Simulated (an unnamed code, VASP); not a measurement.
# Cross-check of GaCuCCl4O between VASP and the unnamed code, part 2 of 2

Wanted: the spread between two codes on one cell, functional and k mesh. The cell is taken from a series of runs on this material, whose earlier steps may have relaxed, scaled, displaced or heated it; both programs get it as it stands.

VASP 6.6.1 and the unnamed code.

So far: The starting structure; the unnamed code: single point, r2SCAN.

### Step 3. VASP: single point, r2SCAN

Level of this step: r2SCAN, no spin polarisation; plane waves and PAW (Ga_d, Cu, C, Cl, O) (VASP).

The same cell, functional and mesh now go to VASP, with its own data sets.

Lines of VASP's logs that name or quote its potential files are left out.

INCAR reads:

```
SYSTEM = GaCuCCl4O
PREC = Accurate
ENCUT = 660
EDIFF = 1E-06
NELM = 120
ISMEAR = 0
SIGMA = 0.01
LREAL = .FALSE.
ALGO = Normal
METAGGA = R2SCAN
LASPH = .TRUE.
NBANDS = 78
LORBIT = 11
LWAVE = .FALSE.
LCHARG = .FALSE.
ISIF = 2
GGA_COMPAT = .FALSE.
EFERMI = MIDGAP
LMIXTAU = .TRUE.
KPAR = 4
```

POSCAR reads:

```
GaCuCCl4O
1.0
    6.8769000000      0.0000000000      0.0000000000
    0.5222281150      6.9960358808      0.0000000000
    3.0741926905      1.1449101349      8.1219214749
Ga Cu C Cl O
2 2 2 8 2
Direct
    0.2081665666      0.7574132111      0.7643240985
    0.7918334334      0.2425867889      0.2356759015
    0.0227451040      0.7338024064      0.2203571138
    0.9772548960      0.2661975936      0.7796428862
    0.2827240723      0.7757339647      0.2143510568
    0.7172759277      0.2242660353      0.7856489432
    0.9210642142      0.7569372920      0.9889027727
    0.0789357858      0.2430627080      0.0110972273
    0.7852164132      0.9565929156      0.3873724251
    0.2147835868      0.0434070844      0.6126275749
    0.8424017929      0.4560128272      0.3819958627
    0.1575982071      0.5439871728      0.6180041373
    0.4876463372      0.6931938752      0.8219630673
    0.5123536628      0.3068061248      0.1780369327
    0.4396928157      0.8115366937      0.2184202269
    0.5603071843      0.1884633063      0.7815797731
```

KPOINTS reads:

```
Automatic mesh
0
Gamma
4 4 4
0 0 0
```

PAW data sets: Ga_d, Cu, C, Cl and O (PBE family, release 64).

Started as:

```
> mpirun -np 4 vasp_std
```

Numbers of over 12 decimals in the logs are rounded to 6 here.

Output:

```text
[banner, memory and clock lines left out]
running    4 mpi-ranks, on    1 nodes
 distrk:  each k-point on    1 cores,    4 groups
 distr:  one band on    1 cores,    1 groups

 POSCAR found type information on POSCAR GaCuC ClO
 POSCAR found :  5 types and      16 ions
|                                                                             |
|               ----> ADVICE to this user running VASP <----                  |
|                                                                             |
|     You enforced a specific xc type in the INCAR file but a different       |
|     [... a line on the potential file left out ...]
|     I HOPE YOU KNOW WHAT YOU ARE DOING!                                     |
|                                                                             |

 LDA part: xc-table for (None), standard interpolation
 POSCAR, INCAR and KPOINTS ok, starting setup
 FFT: planning ... GRIDC
 FFT: planning ... GRID_SOFT
 FFT: planning ... GRID
 WAVECAR not read
 entering main loop
       N       E                     dE             d eps       ncg     rms          rms(c)
DAV:   1     0.162119119817E+04    0.16212E+04   -0.58647E+04  5978   0.210E+03
DAV:   2     0.235240085466E+03   -0.13860E+04   -0.13041E+04  6032   0.589E+02
DAV:   3    -0.127574785586E+03   -0.36281E+03   -0.34915E+03  6980   0.251E+02
DAV:   4    -0.171409645361E+03   -0.43835E+02   -0.43074E+02  8536   0.906E+01
DAV:   5    -0.172757888689E+03   -0.13482E+01   -0.13396E+01  8752   0.189E+01    0.241E+01
DAV:   6    -0.162013884172E+03    0.10744E+02   -0.92564E+01  8416   0.128E+02    0.209E+01
DAV:   7    -0.148291002267E+03    0.13723E+02   -0.24991E+01  8696   0.916E+01    0.116E+01
DAV:   8    -0.142267089705E+03    0.60239E+01   -0.15146E+01  8880   0.853E+01    0.755E+00
DAV:   9    -0.136566100370E+03    0.57010E+01   -0.56569E+00  8274   0.223E+01    0.364E+00
DAV:  10    -0.139703179113E+03   -0.31371E+01   -0.11378E+00  8032   0.652E+00    0.171E+00
DAV:  11    -0.139511221371E+03    0.19196E+00   -0.76650E-02  8970   0.308E+00    0.127E+00
DAV:  12    -0.140702223593E+03   -0.11910E+01   -0.59264E-01  5688   0.367E+00    0.271E-01
DAV:  13    -0.140727115374E+03   -0.24892E-01   -0.47662E-02  8416   0.218E+00    0.218E-01
DAV:  14    -0.140725435029E+03    0.16803E-02   -0.99641E-03  6194   0.674E-01    0.151E-01
DAV:  15    -0.140729634440E+03   -0.41994E-02   -0.42570E-03  6278   0.449E-01    0.585E-02
DAV:  16    -0.140731059864E+03   -0.14254E-02   -0.20535E-03  6958   0.389E-01    0.424E-02
DAV:  17    -0.140731054996E+03    0.48674E-05   -0.18020E-04  8432   0.939E-02    0.272E-02
DAV:  18    -0.140731495011E+03   -0.44002E-03   -0.39069E-04  6044   0.118E-01    0.135E-02
DAV:  19    -0.140731503424E+03   -0.84128E-05   -0.10650E-04  6144   0.687E-02    0.783E-03
DAV:  20    -0.140731493356E+03    0.10069E-04   -0.63644E-06  7488   0.303E-02    0.410E-03
DAV:  21    -0.140731532130E+03   -0.38775E-04   -0.17310E-05  6048   0.234E-02    0.354E-03
DAV:  22    -0.140731534355E+03   -0.22249E-05   -0.20215E-06  5112   0.145E-02    0.126E-03
DAV:  23    -0.140731534633E+03   -0.27781E-06   -0.12470E-06  3872   0.901E-03
   1 F= -.14073153E+03 E0= -.14073153E+03  d E =0.000000E+00
```

Parts of OUTCAR (step 3):

```text
ion  position               nearest neighbor table
   1  0.208  0.757  0.764-  13 2.15  10 2.22  12 2.24   7 2.25
   2  0.792  0.243  0.236-  14 2.15   9 2.22  11 2.24   8 2.25
   3  0.023  0.734  0.220-   5 1.81   7 2.35  11 2.37   9 2.43
   4  0.977  0.266  0.780-   6 1.81   8 2.35  12 2.37  10 2.43
   5  0.283  0.776  0.214-  15 1.14   3 1.81
   6  0.717  0.224  0.786-  16 1.14   4 1.81
   7  0.921  0.757  0.989-   1 2.25   3 2.35
   8  0.079  0.243  0.011-   2 2.25   4 2.35
   9  0.785  0.957  0.387-   2 2.22   3 2.43
  10  0.215  0.043  0.613-   1 2.22   4 2.43
  11  0.842  0.456  0.382-   2 2.24   3 2.37
  12  0.158  0.544  0.618-   1 2.24   4 2.37
  13  0.488  0.693  0.822-   1 2.15
  14  0.512  0.307  0.178-   2 2.15
  15  0.440  0.812  0.218-   5 1.14
  16  0.560  0.188  0.782-   6 1.14

  LATTYP: Found a triclinic cell.
 ALAT       =     7.0155000000
 B/A-ratio  =     2.7361616551
 C/A-ratio  =     1.7045614447
 COS(alpha) =     0.0007052773
 COS(beta)  =     0.6584656469
 COS(gamma) =     0.7128867512

 Subroutine GETGRP returns: Found  2 space group operations
 (whereof  2 operations were pure point group operations)

The static configuration has the point symmetry S_2 .

 Found     36 irreducible k-points:

   k-points           NKPTS =     36   k-points in BZ     NKDIM =     36   number of bands    NBANDS=     78

   dimension x,y,z NGX =    60 NGY =   60 NGZ =   80
   dimension x,y,z NGXF=   120 NGYF=  120 NGZF=  160

   ENCUT  =  660.0 eV  48.51 Ry    6.96 a.u.  14.41 14.70 18.35*2*pi/ulx,y,z

   NELECT =     124.0000    total number of electrons

 k-points in reciprocal lattice and weights: Automatic mesh
   0.00000000  0.00000000  0.00000000       0.016
   0.25000000 -0.00000000  0.00000000       0.031
   0.50000000 -0.00000000  0.00000000       0.016
   0.00000000  0.25000000  0.00000000       0.031
   0.25000000  0.25000000  0.00000000       0.031
   0.50000000  0.25000000  0.00000000       0.031
  -0.25000000  0.25000000  0.00000000       0.031
   0.00000000  0.50000000  0.00000000       0.016
   0.25000000  0.50000000  0.00000000       0.031
[...]
0.25000000  0.50000000  0.50000000       0.031
   0.50000000  0.50000000  0.50000000       0.016

 average (electrostatic) potential at core
       1 -74.9163       2 -74.9163       3 -75.2216       4 -75.2216       5 -58.2097
       6 -58.2101       7 -98.5156       8 -98.5156       9 -98.2736      10 -98.2736
      11 -98.3911      12 -98.3911      13 -97.7869      14 -97.7869      15 -81.0249
      16 -81.0249

 E-fermi :   1.4789

 k-point     1 :       0.0000    0.0000    0.0000
  band No.  band energies     occupation
    ...
     58      -0.7291      2.00000
     59      -0.5976      2.00000
     60      -0.5445      2.00000
     61      -0.4523      2.00000
     62      -0.3448      2.00000
     63       3.2867      0.00000
     64       3.5918      0.00000
     65       3.7885      0.00000
     66       3.8282      0.00000
     67       3.9625      0.00000
    ...

 k-point     2 :       0.2500   -0.0000    0.0000
  band No.  band energies     occupation
    ...
     58      -0.7135      2.00000
     59      -0.6023      2.00000
     60      -0.5234      2.00000
     61      -0.4341      2.00000
     62      -0.3455      2.00000
     63       3.3589      0.00000
     64       3.5345      0.00000
     65       3.7174      0.00000
     66       3.8396      0.00000
     67       3.8559      0.00000
    ...

 k-point     3 :       0.5000   -0.0000    0.0000
  band No.  band energies     occupation
    ...
     58      -0.6988      2.00000
     59      -0.6067      2.00000
     60      -0.5102      2.00000
     61      -0.3887      2.00000
     62      -0.3750      2.00000
     63       3.4094      0.00000
     64       3.4251      0.00000
     65       3.7704      0.00000
     66       3.8202      0.00000
     67       3.9804      0.00000
    ...

  Total       -2.2231699     -1.6931229     -1.6925805     -0.1077003     -0.1360244      0.0150959
  in kB       -9.1154835     -6.9421747     -6.9399510     -0.4415948     -0.5577298      0.0618964
  external PRESSURE =      -7.6658697 kB  Pullay stress =       0.0000000 kB

  energy-cutoff  :      660.00
  volume of cell :      390.75
      direct lattice vectors                 reciprocal lattice vectors
     6.876900000  0.000000000  0.000000000     0.145414358 -0.010854642 -0.053510018
     0.522228115  6.996035881  0.000000000     0.000000000  0.142938089 -0.020149329
     3.074192690  1.144910135  8.121921475     0.000000000  0.000000000  0.123123574

 POSITION                                       TOTAL-FORCE (eV/Angst)
 -----------------------------------------------------------------------------------
      4.17676      6.17397      6.20778         0.000173      0.005284     -0.019660
      6.29656      1.96697      1.91414        -0.000173     -0.005284      0.019660
      1.21705      5.38600      1.78972         0.060162      0.031777      0.001108
      9.25627      2.75495      6.33220        -0.060162     -0.031777     -0.001108
      3.00833      5.67248      1.74094        -0.053621     -0.013739      0.005479
      7.46499      2.46847      6.38098         0.053621      0.013739     -0.005479
      9.76944      6.42777      8.03179         0.151502     -0.020678     -0.142091
      0.70388      1.71318      0.09013        -0.151502      0.020678      0.142091
      7.09027      7.13586      3.14621        -0.013051      0.155263     -0.169954
      3.38305      1.00508      4.97571         0.013051     -0.155263      0.169954
      7.20558      3.62763      3.10254        -0.069565     -0.151708     -0.141691
      3.26774      4.51331      5.01938         0.069565      0.151708      0.141691
      6.24237      5.79068      6.67592        -0.255188      0.035702     -0.036893
      4.23095      2.35026      1.44600         0.255188     -0.035702      0.036893
      4.11900      5.92761      1.77399        -0.060271     -0.018145     -0.001043
      6.35432      2.21333      6.34793         0.060271      0.018145      0.001043
 -----------------------------------------------------------------------------------
    total drift:                               -0.000000      0.000000      0.000000

  FREE ENERGIE OF THE ION-ELECTRON SYSTEM (eV)
  ---------------------------------------------------
  free  energy   TOTEN  =      -140.7315346330 eV

  energy  without entropy=     -140.7315346330  energy(sigma->0) =     -140.73153463

 total charge
# of ion       s       p       d       tot
------------------------------------------
    1        0.728   0.715  10.123  11.566
    2        0.728   0.715  10.123  11.566
    3        0.363   0.382   9.285  10.030
    4        0.363   0.382   9.285  10.030
    5        0.999   1.532   0.000   2.532
    6        0.999   1.532   0.000   2.532
    7        1.607   3.552   0.000   5.158
    8        1.607   3.552   0.000   5.158
    9        1.607   3.549   0.000   5.157
   10        1.607   3.549   0.000   5.157
   11        1.606   3.554   0.000   5.160
   12        1.606   3.554   0.000   5.160
   13        1.610   3.549   0.000   5.159
   14        1.610   3.549   0.000   5.159
   15        1.623   3.560   0.000   5.184
   16        1.623   3.560   0.000   5.184
--------------------------------------------------
tot         20.286  40.787  38.815  99.888

[... 3 further parts left out ...]
```

This run has no spin polarisation, so a moment on Cu, if there is one, isn't seen.

### Step 4. Differences

Known differences besides the potentials themselves: VASP keeps PBE cores, the unnamed code makes them for the functional; fixed occupations in the unnamed code, narrow Gaussian smearing in VASP; the data sets hold 140 valence electrons in the unnamed code (on its PAW soft_1 files) and 124 in VASP; the cutoff is 500 eV in the unnamed code and 660 eV in VASP. Total energies have different zeros and are not compared.

The two programs side by side:

| quantity | unnamed code | VASP | difference |
| --- | --- | --- | --- |
| pressure (GPa) | -0.99 | -0.77 | -0.22 |
| gap on the k mesh (eV) | 3.584 | 3.616 | -0.031 |

Forces on 7 of the 16 atoms, those with the largest forces and the largest differences (eV/Å; atoms numbered as in POSCAR):

```
atom         unnamed x, y, z            VASP x, y, z
  C5     0.753, 0.176, 0.033   -0.054, -0.014, 0.005
  C6  -0.753, -0.176, -0.033    0.054, 0.014, -0.005
 Cl9   -0.014, 0.155, -0.175   -0.013, 0.155, -0.170
Cl13   -0.261, 0.038, -0.038   -0.255, 0.036, -0.037
Cl14    0.261, -0.038, 0.038    0.255, -0.036, 0.037
 O15  -0.931, -0.217, -0.025  -0.060, -0.018, -0.001
 O16     0.931, 0.217, 0.025     0.060, 0.018, 0.001
```

The forces differ by 249 meV/Å r.m.s., which is 257.6 % of the r.m.s. force of 0.097 eV/Å (both taken over all components). A gap on the mesh is an upper bound, since the band edges may lie between its points.

### Step 5. What the set-up changes

Further runs change the set-up of one program: the unnamed code's method, potentials or start, or VASP's data sets, cutoff or form of LDA. The table gives the unnamed code less VASP for each quantity, since a change that brings one quantity closer may part another.

| run | r.m.s. force difference (meV/Å) | pressure (GPa) | gap on the k mesh (eV) |
| --- | --- | --- | --- |
| as above | 249 | -0.22 | -0.031 |
| VASP with the data sets Ga_d, Cu_sv_GW, C, Cl and O and a cutoff of 770 eV | 264 | 0.0098 | -0.0033 |

### Step 6. Results

| Property | Result |
| --- | --- |
| r.m.s. force difference (single point, r2SCAN) | 249 meV/Å |

In words: The r.m.s. force difference is 249 meV/Å (single point, r2SCAN), beyond the 12 meV/Å picked in this series as the mark of a large difference. The data sets hold unlike numbers of valence electrons (140 in the unnamed code and 124 in VASP), so part of the differences may come from the potentials. Single point, r2SCAN, VASP with the data sets Ga_d, Cu_sv_GW, C, Cl and O and a cutoff of 770 eV: the difference in pressure goes from -0.22 to 0.0098 GPa; the difference in gap on the k mesh goes from -0.031 to -0.0033 eV. Such differences can come from data sets, numerical settings and the points named under the comparisons, not from the functional's error against experiment.

[Lines on the potential files, build, host, timing and source positions are cut from VASP's logs without a mark.]

[Logs are printed without paths, hosts, clocks, repeated set-up lines and the standing remarks that a program may print on its own settings, such as how far it seeks lower states.]

[Hosts, paths, dates, database ids (printed as entryN), source tags and the programs' standing remarks are cut or masked in the printed files.]

[VASP runs that did not converge can be left out without a line of their own.]
